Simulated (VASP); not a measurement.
# AgCl (Cmcm) in VASP: single point with LDA

Aim: the single point of AgCl with LDA.

All numbers are computed with VASP 6.6.1; they aren't measurements. Logs are shortened: lines on timing, memory, paths and dates and some standing lists are left out, and cuts for length are marked.

## Step 1: The cell of the first run

It takes space group Cmcm (No. 63, orthorhombic). The conventional cell has a = 3.645 Å, b = 10.576 Å, c = 3.749 Å, α = 90.00°, β = 90.00°, γ = 90.00°. Within 3.5 Å of Ag (site symmetry m2m) lie 7 Cl at 2.64 to 3.10 Å and 2 Ag at 2.83 Å. Within 3.8 Å of Cl (site symmetry m2m) lie 7 Ag at 2.64 to 3.10 Å and 10 Cl at 3.45 to 3.75 Å.

## Step 2: Single point, LDA (strain hydro of -0.005, then relaxed in part)

The input, INCAR:

```
SYSTEM = AgCl
PREC = Accurate ; ENCUT = 520
EDIFF = 1E-7 ; ISMEAR = 0
SIGMA = 0.01 ; LREAL = .FALSE.
LASPH = .TRUE. ; NELM = 60
ALGO = Normal ; ISIF = 2
LWAVE = .FALSE. ; LCHARG = .FALSE.
GGA = CA ; NBANDS = 26
```

The input, KPOINTS:

```
Automatic mesh
0
G
  8 8 8
  0 0 0
```

The input, POSCAR:

```
AgCl
1.0
    1.8224672578     -5.2880546709      0.0000000000
    1.8224672578      5.2880546709      0.0000000000
    0.0000000000      0.0000000000      3.7486162993
Ag Cl
2 2
Direct
    0.3996660654      0.6003339346      0.7500000000
    0.6003339346      0.3996660654      0.2500000000
    0.8631277637      0.1368722363      0.2500000000
    0.1368722363      0.8631277637      0.7500000000
```

Potentials or basis: VASP PAW LDA potentials, release 64 (Ag, Cl).

Started as:

```sh
$ cat potpaw_LDA.64/Ag/POTCAR potpaw_LDA.64/Cl/POTCAR > POTCAR
$ mpirun -np 1 vasp_std > vasp.out
```

OUTCAR:

```text
SYSTEM = AgCl
   PREC = Accurate
   ENCUT = 520
   EDIFF = 1E-7
   ISMEAR = 0
   LREAL = .FALSE.
   LASPH = .TRUE.
   NELM = 60
   ISIF = 2
   GGA = CA

 ion  position               nearest neighbor table
   1  0.400  0.600  0.750-   3 2.64   3 2.64   3 2.64   3 2.64   4 2.78   2 2.83   2 2.83   4 3.10
                             4 3.10
   2  0.600  0.400  0.250-   4 2.64   4 2.64   4 2.64   4 2.64   3 2.78   1 2.83   1 2.83   3 3.10
                             3 3.10
   3  0.863  0.137  0.250-   1 2.64   1 2.64   1 2.64   1 2.64   2 2.78   2 3.10   2 3.10
   4  0.137  0.863  0.750-   2 2.64   2 2.64   2 2.64   2 2.64   1 2.78   1 3.10   1 3.10

  LATTYP: Found a base centered orthorhombic cell.
 ALAT       =     3.6449345156
 B/A-ratio  =     2.9015910427
 C/A-ratio  =     1.0284454448

  Lattice vectors:

 A1 = (   1.8224672578,  -5.2880546709,   0.0000000000)
 A2 = (   1.8224672578,   5.2880546709,   0.0000000000)
 A3 = (   0.0000000000,   0.0000000000,   3.7486162993)

Analysis of symmetry for initial positions (statically):
=====================================================================
 Subroutine PRICEL returns:
 Original cell was already a primitive cell.

 Routine SETGRP: Setting up the symmetry group for a
 base centered orthorhombic supercell.

 Subroutine GETGRP returns: Found  8 space group operations
 (whereof  4 operations were pure point group operations)
 out of a pool of  8 trial point group operations.

The static configuration has the point symmetry C_2h.
 The point group associated with its full space group is D_2h.

Analysis of symmetry for dynamics (positions and initial velocities):
=====================================================================
 Subroutine PRICEL returns:
 Original cell was already a primitive cell.

 Routine SETGRP: Setting up the symmetry group for a
 base centered orthorhombic supercell.

 Subroutine GETGRP returns: Found  8 space group operations
 (whereof  4 operations were pure point group operations)
 out of a pool of  8 trial point group operations.

The dynamic configuration has the point symmetry C_2h.
 The point group associated with its full space group is D_2h.

 Subroutine INISYM returns: Found  8 space group operations
 (whereof  4 operations are pure point group operations),
 and found     1 'primitive' translations

----------------------------------------------------------------------------------------

                                     Primitive cell

  volume of cell :      72.2531

  direct lattice vectors                    reciprocal lattice vectors
     1.822467258 -5.288054671  0.000000000     0.274353351 -0.094552729  0.000000000
     1.822467258  5.288054671  0.000000000     0.274353351  0.094552729  0.000000000
     0.000000000  0.000000000  3.748616299     0.000000000  0.000000000  0.266765099

  length of vectors
     5.593291438  5.593291438  3.748616299     0.290189559  0.290189559  0.266765099

  position of ions in fractional coordinates (direct lattice)
     0.399666065  0.600333935  0.750000000
     0.600333935  0.399666065  0.250000000
     0.863127764  0.136872236  0.250000000
     0.136872236  0.863127764  0.750000000

  ion indices of the primitive-cell ions
   primitive index   ion index
                 1           1
                 2           2
                 3           3
                 4           4

----------------------------------------------------------------------------------------

 KPOINTS: Automatic mesh

Automatic generation of k-mesh.
 Grid dimensions read from file:
 generate k-points for:    8    8    8

 Generating k-lattice:

  Cartesian coordinates                     Fractional coordinates (reciprocal lattice)
     0.034294169 -0.011819091  0.000000000     0.125000000  0.000000000  0.000000000
     0.034294169  0.011819091  0.000000000     0.000000000  0.125000000  0.000000000
     0.000000000  0.000000000  0.033345637     0.000000000  0.000000000  0.125000000

  Length of vectors
     0.036273695  0.036273695  0.033345637

  Shift w.r.t. Gamma in fractional coordinates (k-lattice)
     0.000000000  0.000000000  0.000000000

 Subroutine IBZKPT returns following result:
 ===========================================

 Found    105 irreducible k-points:

 Following reciprocal coordinates:
            Coordinates               Weight
  0.000000  0.000000  0.000000      1.000000
  0.125000  0.000000  0.000000      4.000000
  0.250000  0.000000  0.000000      4.000000
  0.375000  0.000000  0.000000      4.000000
  0.500000  0.000000  0.000000      2.000000
  0.125000  0.125000  0.000000      2.000000
[... 16 lines left out ...]
  0.125000  0.000000  0.125000      8.000000
  0.250000  0.000000  0.125000      8.000000
 [... further k-points ...]
   k-points           NKPTS =    105   k-points in BZ     NKDIM =    105   number of bands    NBANDS=     26
   number of dos      NEDOS =    301   number of ions     NIONS =      4
   total plane-waves  NPLWV =  49392
   dimension x,y,z NGX =    42 NGY =   42 NGZ =   28
   dimension x,y,z NGXF=    84 NGYF=   84 NGZF=   56
   ions per type =               2   2
   NGX,Y,Z   is equivalent  to a cutoff of  12.48, 12.48, 12.42 a.u.
   NGXF,Y,Z  is equivalent  to a cutoff of  24.97, 24.97, 24.84 a.u.
 SYSTEM =  AgCl
   PREC   = accura    normal or accurate (medium, high low for compatibility)
   ISTART =      0    job   : 0-new  1-cont  2-samecut
   ICHARG =      2    charge: 1-file 2-atom 10-const
   ISPIN  =      1    spin polarized calculation?
   LNONCOLLINEAR =      F non collinear calculations
   LSORBIT =      F    spin-orbit coupling
   LASPH  =      T    aspherical Exc in radial PAW
   ENCUT  =  520.0 eV  38.22 Ry    6.18 a.u.  10.40 10.40  6.97*2*pi/ulx,y,z
   NELM   =     60;   NELMIN=  2; NELMDL= -5     # of ELM steps
   EDIFF  = 0.1E-06   stopping-criterion for ELM
   LREAL  =      F    real-space projection
   EDIFFG = 0.1E-05   stopping-criterion for IOM
   NSW    =      0    number of steps for IOM
   IBRION =     -1    ionic relax: 0-MD 1-quasi-New 2-CG
   NFREE  =      0    steps in history (QN), initial steepest desc. (CG)
   ISIF   =      2    stress and relaxation
   ISYM   =      2    0-nonsym 1-usesym 2-fastsym
   POTIM  = 0.5000    time-step for ionic-motion
   TEBEG  =    0.0;   TEEND  =   0.0 temperature during run
   PSTRESS=    0.0 pullay stress
   NELECT =      36.0000    total number of electrons
   NUPDOWN=      -1.0000    fix difference up-down
   EMIN   =  10.00;   EMAX   =-10.00  energy-range for DOS
   EFERMI =   0.00;   METHOD = LEGACY
   ISMEAR =     0;   SIGMA  =   0.01  broadening in eV -4-tet -1-fermi 0-gaus
   EFERMI_NEDOS =   21; number of points for ismear=-14 and -15
   IALGO  =     38    algorithm
   IMIX   =      4    mixing-type and parameters
     AMIX     =   0.40;   BMIX     =  1.00
     AMIX_MAG =   1.60;   BMIX_MAG =  1.00
  volume/ion in A,a.u.               =      18.06       121.90
  Fermi-wavevector in a.u.,A,eV,Ry     =   1.297847  2.452575 22.917741  1.684406
  Thomas-Fermi vector in A             =   2.429213
   LORBIT       =      0    0 simple, 1 ext, 2 COOP (PROOUT), +10 PAW based schemes
   GGA     = CA    functional components
   LHFCALC =     F    Hartree Fock is set to
   AEXX    =    0.0000 exact exchange contribution
   IVDW    =     0    specifies the selected vdW correction
   LEPSILON=     F    determine dielectric tensor
   LRPA    =     F    only Hartree local field effects (RPA)
 non-spin polarized calculation
 Gauss-broadening in eV      SIGMA  =   0.01
  energy-cutoff  :      520.00
  volume of cell :       72.25
 maximum number of plane-waves:      1976
 NGX is ok and might be reduce to    42
   NGX = 21   NGY = 21   NGZ = 13

 number of electron      35.9999987 magnetization

 Free energy of the ion-electron system (eV)
  ---------------------------------------------------
  ext. energy  EPLUGINS =         0.00000000
  ---------------------------------------------------
  free energy    TOTEN  =       -13.54435189 eV

  energy without entropy =      -13.54435189  energy(sigma->0) =      -13.54435189

 E-fermi :   5.6783     XC(G=0): -11.3443

 val. band max:        5.6364172126   @ k =   0.2500   0.2500   0.0000
 cond. band min:       5.9549834006   @ k =   0.0000   0.0000   0.0000
 fundamental gap:      0.3185661881
 Fermi energy:         5.6783278479

 k-point     1 :       0.0000    0.0000    0.0000
  band No.  band energies     occupation
      1     -10.2091      2.00000
      2      -9.3115      2.00000
      3       0.1255      2.00000
      4       1.4378      2.00000
      5       1.6342      2.00000
      6       1.7823      2.00000
[... 18 lines left out ...]
     25      15.6658      0.00000
     26      16.5784      0.00000

 k-point     2 :       0.1250    0.0000    0.0000
  band No.  band energies     occupation
      1     -10.1337      2.00000
      2      -9.2923      2.00000
      3       0.1335      2.00000
      4       0.9797      2.00000
      5       1.2036      2.00000
      6       1.4194      2.00000
[... 18 lines left out ...]
     25      16.2061      0.00000
     26      16.5690      0.00000

 k-point     3 :       0.2500    0.0000    0.0000
  band No.  band energies     occupation
      1      -9.9347      2.00000
      2      -9.2530      2.00000
      3       0.1264      2.00000
      4       0.1777      2.00000
      5       0.5289      2.00000
      6       0.7372      2.00000
[... 18 lines left out ...]
     25      15.7752      0.00000
     26      16.7907      0.00000

 k-point     4 :       0.3750    0.0000    0.0000
  band No.  band energies     occupation
      1      -9.6958      2.00000
      2      -9.2382      2.00000
      3      -0.5365      2.00000
      4      -0.2470      2.00000
      5       0.3051      2.00000
      6       0.4200      2.00000
[... 18 lines left out ...]
     25      15.0718      0.00000
     26      16.7318      0.00000

 k-point     5 :       0.5000    0.0000    0.0000
  band No.  band energies     occupation
      1      -9.5698      2.00000
      2      -9.2541      2.00000
      3      -0.8191      2.00000
      4      -0.4664      2.00000
      5       0.3131      2.00000
      6       0.3327      2.00000
[... 18 lines left out ...]
     25      14.7319      0.00000
     26      16.6973      0.00000

 k-point     6 :       0.1250    0.1250    0.0000
  band No.  band energies     occupation
      1      -9.9622      2.00000
      2      -9.2244      2.00000
      3       0.0585      2.00000
      4       0.2340      2.00000
      5       0.5598      2.00000
      6       0.7163      2.00000
[... 427 lines left out ...]
 k-point    21 :       0.5000    0.5000    0.0000
  band No.  band energies     occupation
      1      -9.8217      2.00000
      2      -9.7158      2.00000
      3       0.4810      2.00000
      4       0.8646      2.00000
      5       1.7531      2.00000
      6       1.7745      2.00000
[... 18 lines left out ...]
     25      16.1609      0.00000
     26      17.4132      0.00000

 k-point    22 :       0.0000    0.0000    0.1250
  band No.  band energies     occupation
      1     -10.1421      2.00000
      2      -9.3016      2.00000
      3       0.1831      2.00000
      4       1.1161      2.00000
      5       1.3046      2.00000
      6       1.6997      2.00000
[... 18 lines left out ...]
     25      15.1856      0.00000
     26      16.3148      0.00000

 k-point    23 :       0.1250    0.0000    0.1250
  band No.  band energies     occupation
      1     -10.0716      2.00000
      2      -9.2850      2.00000
      3       0.1910      2.00000
      4       0.7979      2.00000
      5       1.0924      2.00000
      6       1.1779      2.00000
[... 18 lines left out ...]
     25      15.5730      0.00000
     26      15.6761      0.00000

 k-point    24 :       0.2500    0.0000    0.1250
  band No.  band energies     occupation
      1      -9.8864      2.00000
      2      -9.2519      2.00000
      3       0.1342      2.00000
      4       0.2076      2.00000
      5       0.4674      2.00000
      6       0.7321      2.00000
[... 18 lines left out ...]
     25      15.2518      0.00000
     26      15.7774      0.00000

 [... further k-points ...]
[... 5 lines left out ...]
  --------------------------------------------------------------------------------------
  -------------------------------------------------------------------------------------
  Total        0.5730570      0.4486888      0.6199297      0.0000000      0.0000000      0.0000000
  in kB       12.7072552      9.9494517     13.7466337      0.0000000      0.0000000      0.0000000
  external PRESSURE =      12.1344469 kB  Pullay stress =       0.0000000 kB

 VOLUME and BASIS-vectors are now :
 -----------------------------------------------------------------------------
  energy-cutoff  :      520.00
  volume of cell :       72.25
      direct lattice vectors                 reciprocal lattice vectors
     1.822467258 -5.288054671  0.000000000     0.274353351 -0.094552729  0.000000000
     1.822467258  5.288054671  0.000000000     0.274353351  0.094552729  0.000000000
     0.000000000  0.000000000  3.748616299     0.000000000  0.000000000  0.266765099

 POSITION                                       TOTAL-FORCE (eV/Angst)
 -----------------------------------------------------------------------------------
      1.82247      1.06114      2.81146         0.000000      0.003846     -0.000000
      1.82247     -1.06114      0.93715         0.000000     -0.003846     -0.000000
      1.82247     -3.84048      0.93715         0.000000     -0.003559      0.000000
      1.82247      3.84048      2.81146         0.000000      0.003559     -0.000000
 -----------------------------------------------------------------------------------
    total drift:                               -0.000000     -0.000000     -0.000000

  FREE ENERGIE OF THE ION-ELECTRON SYSTEM (eV)
  ---------------------------------------------------
  free  energy   TOTEN  =       -13.5443518908 eV

  energy  without entropy=      -13.5443518908  energy(sigma->0) =      -13.54435189
```

It took 78 s on 1 thread of Intel Xeon 6975P-C (Granite Rapids), shared host; peak memory 0.29 GiB.

Results:

| Item | Value |
| --- | --- |
| Free energy | -13.5444 eV |
| Pressure | 1.2 GPa |
| Largest force | 0.004 eV/Å |
| Band gap on the k mesh | 0.32 eV (least direct gap 1.92 eV) |

Forces in eV/Å, atoms in the order of the input:
```
Ag   0.000  0.004  0.000
Ag   0.000 -0.004  0.000
Cl   0.000 -0.004  0.000
Cl   0.000  0.004  0.000
```

Levels at points of the mesh, in eV from the valence-band top:
```csv
k point,band 16,band 17,band 18,band 19,band 20,band 21
"(0.00, 0.00, 0.00)",-2.11,-1.78,-1.60,0.32,2.99,8.00
"(0.50, 0.00, 0.00)",-1.21,-0.10,-0.02,2.76,5.15,5.48
"(0.50, 0.50, 0.00)",-1.87,-1.84,-1.51,2.09,3.98,6.01
"(0.00, 0.00, 0.50)",-1.45,-0.12,-0.12,4.39,4.39,6.53
"(0.50, 0.00, 0.50)",-2.36,-1.70,-1.70,2.71,2.71,7.16
"(0.50, 0.50, 0.50)",-0.86,-0.17,-0.17,3.25,3.25,7.36
```

Caveat: the cell differs from its parent crystal (strain hydro of -0.005, then relaxed in part).
